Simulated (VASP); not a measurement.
# YTl (P4mm) in VASP: a series of runs, part 2 of 2

VASP 6.6.1. Earlier steps stand in the parts before.

### Step 4. Single point, PBEsol

INCAR reads:

```
SYSTEM = YTl
  PREC = Accurate
  ENCUT = 520
  EDIFF = 1E-6
  ISMEAR = 0
  SIGMA = 0.15
  LREAL = .False.
  LASPH = .True.
  NELM = 100
  ALGO = Fast
  ISIF = 2
  LWAVE = .False.
  LCHARG = .False.
  GGA = PS
  NBANDS = 19
```

KPOINTS reads:

```
regular mesh
0
Gamma
  12 12 12
  0 0 0
```

POSCAR reads:

```
YTl
1.0
    3.7510000000      0.0000000000      0.0000000000
    0.0000000000      3.7510000000      0.0000000000
    0.0000000000      0.0000000000      3.7510000000
Y Tl
1 1
Direct
    0.5000000000      0.5000000000      0.5000000000
    0.0133297787      0.0000000000      0.0000000000
```

Potentials or basis: VASP PAW PBE potentials, release 64 (Y_sv, Tl_d).

On the command line:

```bash
> cat potpaw_PBE.64/Y_sv/POTCAR potpaw_PBE.64/Tl_d/POTCAR > POTCAR
> mpirun -np 1 vasp_std > vasp.out
```

OUTCAR:

```text
SYSTEM = YTl
   PREC = Accurate
   ENCUT = 520
   EDIFF = 1E-6
   ISMEAR = 0
   LREAL = .False.
   LASPH = .True.
   NELM = 100
   ISIF = 2
   GGA = PS

 ion  position               nearest neighbor table
   1  0.500  0.500  0.500-   2 3.22   2 3.22   2 3.22   2 3.22   2 3.28   2 3.28   2 3.28   2 3.28

   2  0.013  0.000  0.000-   1 3.22   1 3.22   1 3.22   1 3.22   1 3.28   1 3.28   1 3.28   1 3.28

  LATTYP: Found a simple cubic cell.
 ALAT       =     3.7510000000

  Lattice vectors:

 A1 = (   3.7510000000,   0.0000000000,   0.0000000000)
 A2 = (   0.0000000000,   3.7510000000,   0.0000000000)
 A3 = (   0.0000000000,   0.0000000000,   3.7510000000)

Analysis of symmetry for initial positions (statically):
=====================================================================
 Subroutine PRICEL returns:
 Original cell was already a primitive cell.

 Routine SETGRP: Setting up the symmetry group for a
 simple cubic supercell.

 Subroutine GETGRP returns: Found  8 space group operations
 (whereof  8 operations were pure point group operations)
 out of a pool of 48 trial point group operations.

The static configuration has the point symmetry C_4v.

Analysis of symmetry for dynamics (positions and initial velocities):
=====================================================================
 Subroutine PRICEL returns:
 Original cell was already a primitive cell.

 Routine SETGRP: Setting up the symmetry group for a
 simple cubic supercell.

 Subroutine GETGRP returns: Found  8 space group operations
 (whereof  8 operations were pure point group operations)
 out of a pool of 48 trial point group operations.

The dynamic configuration has the point symmetry C_4v.

 Subroutine INISYM returns: Found  8 space group operations
 (whereof  8 operations are pure point group operations),
 and found     1 'primitive' translations

----------------------------------------------------------------------------------------

[... 110 lines left out ...]
   IMIX   =      4    mixing-type and parameters
     AMIX     =   0.40;   BMIX     =  1.00
     AMIX_MAG =   1.60;   BMIX_MAG =  1.00
  volume/ion in A,a.u.               =      26.39       178.08
  Fermi-wavevector in a.u.,A,eV,Ry     =   1.258920  2.379014 21.563600  1.584880
  Thomas-Fermi vector in A             =   2.392506
   LORBIT       =      0    0 simple, 1 ext, 2 COOP (PROOUT), +10 PAW based schemes
   GGA     = PS    functional components
   LHFCALC =     F    Hartree Fock is set to
   AEXX    =    0.0000 exact exchange contribution
   IVDW    =     0    specifies the selected vdW correction
   LEPSILON=     F    determine dielectric tensor
   LRPA    =     F    only Hartree local field effects (RPA)
 non-spin polarized calculation
 RMM-DIIS sequential band-by-band and
 Gauss-broadening in eV      SIGMA  =   0.15
  energy-cutoff  :      520.00
  volume of cell :       52.78
 maximum number of plane-waves:      1452
 NGX is ok and might be reduce to    28
   NGX = 13   NGY = 13   NGZ = 13

 number of electron      24.0000007 magnetization

 Free energy of the ion-electron system (eV)
  ---------------------------------------------------
  ext. energy  EPLUGINS =         0.00000000
  ---------------------------------------------------
  free energy    TOTEN  =       -10.37712238 eV

  energy without entropy =      -10.36016311  energy(sigma->0) =      -10.36864274

 E-fermi :   5.9637     XC(G=0): -10.6225

 val. band max:        5.9575082427   @ k =   0.4167   0.0000   0.0000
 cond. band min:       5.9672098565   @ k =   0.5000   0.0000   0.0000
 fundamental gap:      0.0097016138
 Fermi energy:         5.9637300262

 k-point     1 :       0.0000    0.0000    0.0000
  band No.  band energies     occupation
      1     -36.9964      2.00000
      2     -16.9332      2.00000
      3     -16.9332      2.00000
      4     -16.9332      2.00000
      5      -5.7115      2.00000
      6      -5.7108      2.00000
[... 505 lines left out ...]
      6      -5.5197      2.00000
[... 11 lines left out ...]
     18      13.0887      0.00000
     19      14.0714      0.00000

 [... further k-points ...]

------------------------ aborting loop because EDIFF is reached ----------------------------------------

  FORCE on cell =-STRESS in cart. coord.  units (eV):
  Direction    XX          YY          ZZ          XY          YZ          ZX
  --------------------------------------------------------------------------------------
  -------------------------------------------------------------------------------------
  Total       -0.2557718     -0.2471097     -0.2471097      0.0000000      0.0000000      0.0000000
  in kB       -7.7646528     -7.5016900     -7.5016900      0.0000000      0.0000000      0.0000000
  external PRESSURE =      -7.5893442 kB  Pullay stress =       0.0000000 kB

 VOLUME and BASIS-vectors are now :
 -----------------------------------------------------------------------------
  energy-cutoff  :      520.00
  volume of cell :       52.78
      direct lattice vectors                 reciprocal lattice vectors
     3.751000000  0.000000000  0.000000000     0.266595575  0.000000000  0.000000000
     0.000000000  3.751000000  0.000000000     0.000000000  0.266595575  0.000000000
     0.000000000  0.000000000  3.751000000     0.000000000  0.000000000  0.266595575

 POSITION                                       TOTAL-FORCE (eV/Angst)
 -----------------------------------------------------------------------------------
      1.87550      1.87550      1.87550         0.112760      0.000000      0.000000
      0.05000      0.00000      0.00000        -0.112760      0.000000     -0.000000
 -----------------------------------------------------------------------------------
    total drift:                                0.000186      0.000000     -0.000002

  FREE ENERGIE OF THE ION-ELECTRON SYSTEM (eV)
  ---------------------------------------------------
  free  energy   TOTEN  =       -10.3771223759 eV

  energy  without entropy=      -10.3601631065  energy(sigma->0) =      -10.36864274
```

OSZICAR:

```text
N       E                     dE             d eps       ncg     rms          rms(c)
DAV:   1     0.107238839901E+03    0.10724E+03   -0.12624E+04  7608   0.120E+03
DAV:   2    -0.567940239476E+01   -0.11292E+03   -0.11095E+03  8474   0.277E+02
DAV:   3    -0.107923142707E+02   -0.51129E+01   -0.50571E+01 12372   0.397E+01
DAV:   4    -0.109180749564E+02   -0.12576E+00   -0.12518E+00  8853   0.514E+00
DAV:   5    -0.109205205436E+02   -0.24456E-02   -0.24452E-02  8934   0.596E-01    0.253E+01
RMM:   6    -0.104652489895E+02    0.45527E+00   -0.40328E-01  8305   0.372E+00    0.157E+01
RMM:   7    -0.103977220043E+02    0.67527E-01   -0.66449E-01  9667   0.487E+00    0.232E+00
RMM:   8    -0.103827934063E+02    0.14929E-01   -0.12409E-01  8449   0.188E+00    0.726E-01
RMM:   9    -0.103770253188E+02    0.57681E-02   -0.21184E-02  9412   0.672E-01    0.237E-01
RMM:  10    -0.103774526025E+02   -0.42728E-03   -0.48304E-03 10478   0.320E-01    0.255E-01
RMM:  11    -0.103772538366E+02    0.19877E-03   -0.88587E-04 10204   0.162E-01    0.166E-01
RMM:  12    -0.103771655464E+02    0.88290E-04   -0.87087E-04  9360   0.212E-01    0.160E-01
RMM:  13    -0.103771272538E+02    0.38293E-04   -0.91410E-05  8809   0.580E-02    0.915E-02
RMM:  14    -0.103771233715E+02    0.38823E-05   -0.32118E-05  9349   0.311E-02    0.236E-02
RMM:  15    -0.103771216582E+02    0.17133E-05   -0.21947E-05  9204   0.258E-02    0.454E-03
RMM:  16    -0.103771223759E+02   -0.71769E-06   -0.41696E-06  7440   0.897E-03
   1 F= -.10377122E+02 E0= -.10368643E+02  d E =-.169593E-01
```

stdout:

```text
POSCAR found type information on POSCAR Y Tl
 POSCAR found :  2 types and       2 ions
 scaLAPACK will be used
 -----------------------------------------------------------------------------
|                                                                             |
|                                                                             |
|     You enforced a specific xc type in the INCAR file but a different       |
|     I HOPE YOU KNOW WHAT YOU ARE DOING!                                     |
|                                                                             |
 -----------------------------------------------------------------------------

 LDA part: xc-table for (Slater+PW92), standard interpolation
 POSCAR, INCAR and KPOINTS ok, starting setup
 FFT: planning ... GRIDC
 FFT: planning ... GRID_SOFT
 FFT: planning ... GRID
 WAVECAR not read
 entering main loop
WARNING in EDDRMM: call to ZHEGV failed, returncode =   6  3     13
WARNING in EDDRMM: call to ZHEGV failed, returncode =   6  3     10
WARNING in EDDRMM: call to ZHEGV failed, returncode =   8  4     13
WARNING in EDDRMM: call to ZHEGV failed, returncode =   6  3     18
```

Run time: 2.9 min. Hardware: 1 thread of Oxide Virtual Turin-like, shared host; peak memory 0.31 GiB.

What came out:

```yaml
Free_energy: -10.3771 eV
Pressure: -0.8 GPa
Largest_force: 0.113 eV/Å
Band_gap_on_the_k_mesh: zero (band 12 reaches 6.12 eV, above the bottom of band 13 at 3.45 eV)
```

Forces in eV/Å, atoms in the order of the input:
```
Y    0.113  0.000  0.000
Tl  -0.113  0.000  0.000
```

Caveat: the cell differs from its parent crystal (all Tl atoms moved -0.050 Å, as atom 2 towards its neighbour atom 2 (Tl) at 3.751 Å); the PAW data sets were made with another functional, which shifts forces and pressure a little; spin-orbit coupling is left out, which moves the levels of the heavy elements.

### Step 5. Single point, PBEsol

INCAR reads:

```
PREC = Accurate ; ENCUT = 520
EDIFF = 1E-7 ; ISMEAR = 0
SIGMA = 0.15 ; LREAL = False
LASPH = True ; NELM = 100
ALGO = Fast ; ISIF = 2
LWAVE = False ; LCHARG = True
GGA = PS ; LELF = True
LVHAR = True ; NBANDS = 19
```

KPOINTS reads:

```
Automatic mesh
0
Gamma
  12 12 12
```

Changes to POSCAR since step 4:

```diff
@@ -9,2 +9,2 @@
     0.5000000000      0.5000000000      0.5000000000
-    0.0133297787      0.0000000000      0.0000000000
+   -0.0066648894      0.0000000000      0.0000000000
```

On the command line:

```bash
> cat potpaw_PBE.64/Y_sv/POTCAR potpaw_PBE.64/Tl_d/POTCAR > POTCAR
> mpirun -np 1 vasp_std > vasp.out
```

Wall time 3.7 min (1 thread of Oxide Virtual Turin-like, shared host); peak memory 0.31 GiB.

Results (log left out):

* Free energy: -10.3792 eV
* Pressure: -0.8 GPa
* Largest force: 0.056 eV/Å
* Band gap on the k mesh: zero (band 12 reaches 6.11 eV, above the bottom of band 13 at 3.45 eV)

Forces in eV/Å, atoms in the order of the input:
```
Y   -0.056  0.000  0.000
Tl   0.056  0.000  0.000
```

Levels at points of the mesh, in eV from the Fermi level:
```tsv
k point	band 8	band 9	band 10	band 11	band 12	band 13	band 14	band 15	band 16	band 17
(0.00, 0.00, 0.00)	-11.43	-11.43	-9.05	-0.13	-0.13	3.09	3.09	3.10	3.53	3.53
(0.50, 0.00, 0.00)	-11.41	-11.40	-6.89	-4.16	0.00	0.61	0.61	3.41	4.51	7.12
(0.00, 0.50, 0.00)	-11.41	-11.40	-6.89	-4.16	0.00	0.61	0.61	3.41	4.51	7.12
(0.50, 0.50, 0.00)	-11.54	-11.20	-6.37	-1.45	-1.45	-0.10	2.38	2.39	4.20	4.61
(0.00, 0.50, 0.50)	-11.54	-11.20	-6.37	-1.45	-1.45	-0.10	2.38	2.38	4.19	4.61
(0.50, 0.50, 0.50)	-11.19	-11.19	-4.33	-2.52	-2.52	-2.52	4.27	4.27	4.27	4.74
```

Caveat: the cell differs from its parent crystal (all Tl atoms moved +0.025 Å, as atom 2 towards its neighbour atom 2 (Tl) at 3.751 Å); the PAW data sets were made with another functional, which shifts forces and pressure a little; spin-orbit coupling is left out, which moves the levels of the heavy elements.

### Step 6. Single point, PBEsol

INCAR reads:

```
SYSTEM = YTl
PREC = Accurate ; ENCUT = 520
EDIFF = 1E-6 ; ISMEAR = 0
SIGMA = 0.15 ; LREAL = .FALSE.
LASPH = .TRUE. ; NELM = 100
ALGO = Fast ; ISIF = 2
LWAVE = .FALSE. ; LCHARG = .FALSE.
GGA = PS ; NBANDS = 19
```

KPOINTS reads:

```
Automatic mesh
0
G
  12 12 12
  0 0 0
```

Changes to POSCAR since step 5:

```diff
@@ -9,2 +9,2 @@
     0.5000000000      0.5000000000      0.5000000000
-   -0.0066648894      0.0000000000      0.0000000000
+   -0.0233271128      0.0000000000      0.0000000000
```

Potentials or basis: VASP PAW PBE potentials, release 64 (Y_sv, Tl_d).

On the command line:

```bash
> cat potpaw_PBE.64/Y_sv/POTCAR potpaw_PBE.64/Tl_d/POTCAR > POTCAR
> mpirun -np 1 vasp_std > vasp.out
```

Wall time 3.1 min (1 thread of Oxide Virtual Turin-like, shared host); peak memory 0.31 GiB.

Results (log left out):

```yaml
Free_energy: -10.3713 eV
Pressure: -0.7 GPa
Largest_force: 0.199 eV/Å
Band_gap_on_the_k_mesh: zero (band 12 reaches 6.12 eV, above the bottom of band 13 at 3.47 eV)
```

Forces on the atoms (eV/Å):
```
Y   -0.199  0.000  0.000
Tl   0.199  0.000  0.000
```

Stress tensor (GPa, compression positive):
```
-0.71  0.00  0.00
 0.00 -0.63  0.00
 0.00  0.00 -0.63
```

Levels at points of the mesh, in eV from the Fermi level:
```
           k point  band 10  band 11  band 12  band 13  band 14  band 15
(0.00, 0.00, 0.00)    -9.05    -0.16    -0.13     3.07     3.07     3.14
(0.50, 0.00, 0.00)    -6.90    -4.15     0.00     0.61     0.61     3.41
(0.00, 0.50, 0.00)    -6.89    -4.16     0.01     0.60     0.62     3.42
(0.50, 0.50, 0.00)    -6.37    -1.46    -1.46    -0.09     2.37     2.39
(0.00, 0.50, 0.50)    -6.38    -1.45    -1.45    -0.11     2.38     2.38
(0.50, 0.50, 0.50)    -4.36    -2.52    -2.52    -2.49     4.25     4.25
```

Caveat: the cell differs from its parent crystal (all Tl atoms moved +0.087 Å, as atom 2 towards its neighbour atom 2 (Tl) at 3.751 Å); the PAW data sets were made with another functional, which shifts forces and pressure a little; spin-orbit coupling is left out, which moves the levels of the heavy elements.
